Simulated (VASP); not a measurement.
# Au2S (Pn-3m) in VASP: further runs

Au2S is run at these levels: r2SCAN; tasks: single point.

All numbers are computed with VASP 6.6.1; they aren't measurements. Logs are shortened: lines on timing, memory, paths and dates and some standing lists are left out, and cuts for length are marked.

**1. The cell of the first run**

It takes space group Pn-3m (No. 224, cubic). Conventional cell: a = 5.170 Å, b = 5.170 Å, c = 5.170 Å, α = 90.00°, β = 90.00°, γ = 90.00°. S (site symmetry -43m) has 4 Au at 2.24 Å within 3.0 Å. Au (site symmetry -3m) has 2 S at 2.24 Å within 3.0 Å.

**2. Single point, r2SCAN (volume scaled by 0.94)**

File POSCAR:

```
Au2S
1.0
    5.1704431841      0.0000000000      0.0000000000
    0.0000000000      5.1704431841      0.0000000000
    0.0000000000      0.0000000000      5.1704431841
S Au
2 4
Direct
    0.0000000000      0.0000000000      0.0000000000
    0.5000000000      0.5000000000      0.5000000000
    0.2500000000      0.2500000000      0.2500000000
    0.2500000000      0.7500000000      0.7500000000
    0.7500000000      0.7500000000      0.2500000000
    0.7500000000      0.2500000000      0.7500000000
```

File INCAR.step1:

```
SYSTEM = Au2S
ALGO = Normal
EDIFF = 1E-4
ENCUT = 520
GGA = PE
ISMEAR = 0
LASPH = .TRUE.
LCHARG = .FALSE.
LREAL = .FALSE.
LWAVE = .TRUE.
NBANDS = 37
NELM = 80
PREC = Accurate
SIGMA = 0.02
```

File INCAR.step2:

```
SYSTEM = Au2S
ALGO = Normal
EDIFF = 1E-6
ENCUT = 520
ISIF = 2
ISMEAR = 0
ISTART = 1
LASPH = .TRUE.
LCHARG = .TRUE.
LELF = .TRUE.
LMIXTAU = .TRUE.
LREAL = .FALSE.
LVHAR = .TRUE.
LWAVE = .FALSE.
METAGGA = R2SCAN
NBANDS = 37
NELM = 80
PREC = Accurate
SIGMA = 0.02
```

File KPOINTS:

```
k-points
0
G
  6 6 6
  0 0 0
```

Potentials or basis: VASP PAW PBE potentials, release 64 (S, Au).

Run with:

```console
$ cat potpaw_PBE.64/S/POTCAR potpaw_PBE.64/Au/POTCAR > POTCAR
$ cp INCAR.step1 INCAR
$ mpirun -np 1 vasp_std > vasp.out
$ cp INCAR.step2 INCAR
$ mpirun -np 1 vasp_std > vasp.out
```

OUTCAR:

```text
SYSTEM = Au2S
   EDIFF = 1E-6
   ENCUT = 520
   ISIF = 2
   ISMEAR = 0
   ISTART = 1
   LASPH = .TRUE.
   LREAL = .FALSE.
   METAGGA = R2SCAN
   NELM = 80
   PREC = Accurate

 ion  position               nearest neighbor table
   1  0.000  0.000  0.000-   3 2.24   4 2.24   5 2.24   6 2.24
   2  0.500  0.500  0.500-   3 2.24   4 2.24   5 2.24   6 2.24
   3  0.250  0.250  0.250-   1 2.24   2 2.24
   4  0.250  0.750  0.750-   1 2.24   2 2.24
   5  0.750  0.750  0.250-   1 2.24   2 2.24
   6  0.750  0.250  0.750-   1 2.24   2 2.24

  LATTYP: Found a simple cubic cell.
 ALAT       =     5.1704431841

  Lattice vectors:

 A1 = (   5.1704431841,   0.0000000000,   0.0000000000)
 A2 = (   0.0000000000,   5.1704431841,   0.0000000000)
 A3 = (   0.0000000000,   0.0000000000,   5.1704431841)

Analysis of symmetry for initial positions (statically):
=====================================================================
 Subroutine PRICEL returns:
 Original cell was already a primitive cell.

 Routine SETGRP: Setting up the symmetry group for a
 simple cubic supercell.

 Subroutine GETGRP returns: Found 48 space group operations
 (whereof 24 operations were pure point group operations)
 out of a pool of 48 trial point group operations.

The static configuration has the point symmetry T_d .
 The point group associated with its full space group is O_h .

Analysis of symmetry for dynamics (positions and initial velocities):
=====================================================================
 Subroutine PRICEL returns:
 Original cell was already a primitive cell.

 Routine SETGRP: Setting up the symmetry group for a
 simple cubic supercell.

 Subroutine GETGRP returns: Found 48 space group operations
 (whereof 24 operations were pure point group operations)
 out of a pool of 48 trial point group operations.

The dynamic configuration has the point symmetry T_d .
 The point group associated with its full space group is O_h .

 Subroutine INISYM returns: Found 48 space group operations
 (whereof 24 operations are pure point group operations),
 and found     1 'primitive' translations

----------------------------------------------------------------------------------------

                                     Primitive cell

  volume of cell :     138.2240

  direct lattice vectors                    reciprocal lattice vectors
     5.170443184  0.000000000  0.000000000     0.193407018  0.000000000  0.000000000
     0.000000000  5.170443184  0.000000000     0.000000000  0.193407018  0.000000000
     0.000000000  0.000000000  5.170443184     0.000000000  0.000000000  0.193407018

  length of vectors
     5.170443184  5.170443184  5.170443184     0.193407018  0.193407018  0.193407018

  position of ions in fractional coordinates (direct lattice)
     0.000000000  0.000000000  0.000000000
     0.500000000  0.500000000  0.500000000
     0.250000000  0.250000000  0.250000000
     0.250000000  0.750000000  0.750000000
     0.750000000  0.750000000  0.250000000
     0.750000000  0.250000000  0.750000000

  ion indices of the primitive-cell ions
   primitive index   ion index
                 1           1
                 2           2
                 3           3
                 4           4
                 5           5
                 6           6

----------------------------------------------------------------------------------------

 KPOINTS: k-points

Automatic generation of k-mesh.
 Grid dimensions read from file:
 generate k-points for:    6    6    6

 Generating k-lattice:

  Cartesian coordinates                     Fractional coordinates (reciprocal lattice)
     0.032234503  0.000000000  0.000000000     0.166666667  0.000000000  0.000000000
     0.000000000  0.032234503  0.000000000     0.000000000  0.166666667  0.000000000
     0.000000000  0.000000000  0.032234503     0.000000000  0.000000000  0.166666667

  Length of vectors
     0.032234503  0.032234503  0.032234503

  Shift w.r.t. Gamma in fractional coordinates (k-lattice)
     0.000000000  0.000000000  0.000000000

 Subroutine IBZKPT returns following result:
 ===========================================

 Found     20 irreducible k-points:

 Following reciprocal coordinates:
            Coordinates               Weight
  0.000000  0.000000  0.000000      1.000000
  0.166667  0.000000  0.000000      6.000000
  0.333333  0.000000  0.000000      6.000000
  0.500000  0.000000  0.000000      3.000000
  0.166667  0.166667  0.000000     12.000000
  0.333333  0.166667  0.000000     24.000000
[... 12 lines left out ...]
  0.500000  0.500000  0.333333      6.000000
  0.500000  0.500000  0.500000      1.000000
   k-points           NKPTS =     20   k-points in BZ     NKDIM =     20   number of bands    NBANDS=     37
   number of dos      NEDOS =    301   number of ions     NIONS =      6
   total plane-waves  NPLWV =  64000
   dimension x,y,z NGX =    40 NGY =   40 NGZ =   40
   dimension x,y,z NGXF=    80 NGYF=   80 NGZF=   80
   ions per type =               2   4
   NGX,Y,Z   is equivalent  to a cutoff of  12.86, 12.86, 12.86 a.u.
   NGXF,Y,Z  is equivalent  to a cutoff of  25.72, 25.72, 25.72 a.u.
 SYSTEM =  Au2S
   PREC   = accura    normal or accurate (medium, high low for compatibility)
   ISTART =      1    job   : 0-new  1-cont  2-samecut
   ICHARG =      0    charge: 1-file 2-atom 10-const
   ISPIN  =      1    spin polarized calculation?
   LNONCOLLINEAR =      F non collinear calculations
   LSORBIT =      F    spin-orbit coupling
   LASPH  =      T    aspherical Exc in radial PAW
   ENCUT  =  520.0 eV  38.22 Ry    6.18 a.u.   9.61  9.61  9.61*2*pi/ulx,y,z
   NELM   =     80;   NELMIN=  2; NELMDL=  0     # of ELM steps
   EDIFF  = 0.1E-05   stopping-criterion for ELM
   LREAL  =      F    real-space projection
   EDIFFG = 0.1E-04   stopping-criterion for IOM
   NSW    =      0    number of steps for IOM
   IBRION =     -1    ionic relax: 0-MD 1-quasi-New 2-CG
   NFREE  =      0    steps in history (QN), initial steepest desc. (CG)
   ISIF   =      2    stress and relaxation
   ISYM   =      2    0-nonsym 1-usesym 2-fastsym
   POTIM  = 0.5000    time-step for ionic-motion
   TEBEG  =    0.0;   TEEND  =   0.0 temperature during run
   PSTRESS=    0.0 pullay stress
   NELECT =      56.0000    total number of electrons
   NUPDOWN=      -1.0000    fix difference up-down
   EMIN   =  10.00;   EMAX   =-10.00  energy-range for DOS
   EFERMI =   0.00;   METHOD = LEGACY
   ISMEAR =     0;   SIGMA  =   0.02  broadening in eV -4-tet -1-fermi 0-gaus
   EFERMI_NEDOS =   21; number of points for ismear=-14 and -15
   IALGO  =     38    algorithm
   IMIX   =      4    mixing-type and parameters
     AMIX     =   0.40;   BMIX     =  1.00
     AMIX_MAG =   1.60;   BMIX_MAG =  1.00
  volume/ion in A,a.u.               =      23.04       155.46
  Fermi-wavevector in a.u.,A,eV,Ry     =   1.211369  2.289155 19.965386  1.467414
  Thomas-Fermi vector in A             =   2.346887
   LORBIT       =      0    0 simple, 1 ext, 2 COOP (PROOUT), +10 PAW based schemes
   METAGGA = R2SCAN    functional components
   LHFCALC =     F    Hartree Fock is set to
   AEXX    =    0.0000 exact exchange contribution
   IVDW    =     0    specifies the selected vdW correction
   LEPSILON=     F    determine dielectric tensor
   LRPA    =     F    only Hartree local field effects (RPA)
 non-spin polarized calculation
 Gauss-broadening in eV      SIGMA  =   0.02
  energy-cutoff  :      520.00
  volume of cell :      138.22
 maximum number of plane-waves:      3771
 NGX is ok and might be reduce to    40
   NGX = 19   NGY = 19   NGZ = 19

 number of electron      55.9999983 magnetization

 Free energy of the ion-electron system (eV)
  ---------------------------------------------------
  ext. energy  EPLUGINS =         0.00000000
  ---------------------------------------------------
  free energy    TOTEN  =      -218.97612651 eV

  energy without entropy =     -218.97612651  energy(sigma->0) =     -218.97612651

 E-fermi :   3.9424     XC(G=0): -10.6480

 val. band max:        3.8276334556   @ k =   0.0000   0.0000   0.0000
 cond. band min:       5.9871699078   @ k =   0.0000   0.0000   0.0000
 fundamental gap:      2.1595364521
 Fermi energy:         3.9424275379

 k-point     1 :       0.0000    0.0000    0.0000
  band No.  band energies     occupation
      1     -11.3647      2.00000
      2      -9.7206      2.00000
      3      -3.5988      2.00000
      4      -3.5988      2.00000
      5      -3.5988      2.00000
      6      -0.2253      2.00000
[... 29 lines left out ...]
     36      11.9310      0.00000
     37      11.9310      0.00000

 k-point     2 :       0.1667    0.0000    0.0000
  band No.  band energies     occupation
      1     -11.2772      2.00000
      2      -9.8658      2.00000
      3      -3.5174      2.00000
      4      -3.5174      2.00000
      5      -3.3712      2.00000
      6      -0.4646      2.00000
[... 29 lines left out ...]
     36      12.0940      0.00000
     37      12.0940      0.00000

 k-point     3 :       0.3333    0.0000    0.0000
  band No.  band energies     occupation
      1     -11.0268      2.00000
      2     -10.2251      2.00000
      3      -3.3197      2.00000
      4      -3.3197      2.00000
      5      -2.7693      2.00000
      6      -1.1215      2.00000
[... 29 lines left out ...]
     36      11.4769      0.00000
     37      11.4769      0.00000
[... 601 lines left out ...]
 k-point    19 :       0.5000    0.5000    0.3333
  band No.  band energies     occupation
      1     -11.1625      2.00000
      2      -9.9286      2.00000
      3      -3.4985      2.00000
      4      -3.4985      2.00000
      5      -3.2985      2.00000
      6      -0.5277      2.00000
[... 29 lines left out ...]
     36      11.9963      0.00000
     37      12.3618      0.00000

 k-point    20 :       0.5000    0.5000    0.5000
  band No.  band energies     occupation
      1     -11.2357      2.00000
      2      -9.7959      2.00000
      3      -3.5307      2.00000
      4      -3.5307      2.00000
      5      -3.5307      2.00000
      6       0.0246      2.00000
[... 29 lines left out ...]
     36      11.5779      0.00000
     37      12.1728      0.00000

------------------------ aborting loop because EDIFF is reached ----------------------------------------

  FORCE on cell =-STRESS in cart. coord.  units (eV):
  Direction    XX          YY          ZZ          XY          YZ          ZX
  --------------------------------------------------------------------------------------
  -------------------------------------------------------------------------------------
  Total        4.7823880      4.7823880      4.7823880     -0.0000000      0.0000000      0.0000000
  in kB       55.4334723     55.4334723     55.4334723     -0.0000000      0.0000000      0.0000000
  external PRESSURE =      55.4334723 kB  Pullay stress =       0.0000000 kB

 VOLUME and BASIS-vectors are now :
 -----------------------------------------------------------------------------
  energy-cutoff  :      520.00
  volume of cell :      138.22
      direct lattice vectors                 reciprocal lattice vectors
     5.170443184  0.000000000  0.000000000     0.193407018  0.000000000  0.000000000
     0.000000000  5.170443184  0.000000000     0.000000000  0.193407018  0.000000000
     0.000000000  0.000000000  5.170443184     0.000000000  0.000000000  0.193407018

 POSITION                                       TOTAL-FORCE (eV/Angst)
 -----------------------------------------------------------------------------------
      0.00000      0.00000      0.00000        -0.000000      0.000000      0.000000
      2.58522      2.58522      2.58522        -0.000000      0.000000      0.000000
      1.29261      1.29261      1.29261         0.000000     -0.000000     -0.000000
      1.29261      3.87783      3.87783         0.000000     -0.000000     -0.000000
      3.87783      3.87783      1.29261        -0.000000      0.000000     -0.000000
      3.87783      1.29261      3.87783         0.000000      0.000000      0.000000
 -----------------------------------------------------------------------------------
    total drift:                                0.000000     -0.000000     -0.000000

  FREE ENERGIE OF THE ION-ELECTRON SYSTEM (eV)
  ---------------------------------------------------
  free  energy   TOTEN  =      -218.9761265073 eV

  energy  without entropy=     -218.9761265073  energy(sigma->0) =     -218.97612651
```

Run time: 5.7 min. Hardware: 1 thread of Oxide Virtual Turin-like, shared host; peak memory 0.27 GiB.

Results:

```yaml
Free_energy: -218.9761 eV
Pressure: 5.5 GPa
Band_gap_on_the_k_mesh: 2.16 eV, direct
```

Caveat: the PAW data sets were made with another functional, which shifts forces and pressure a little; spin-orbit coupling is left out, which moves the levels of the heavy elements. A k mesh can miss the band edges.

(Part 1 of 2 ends here.)
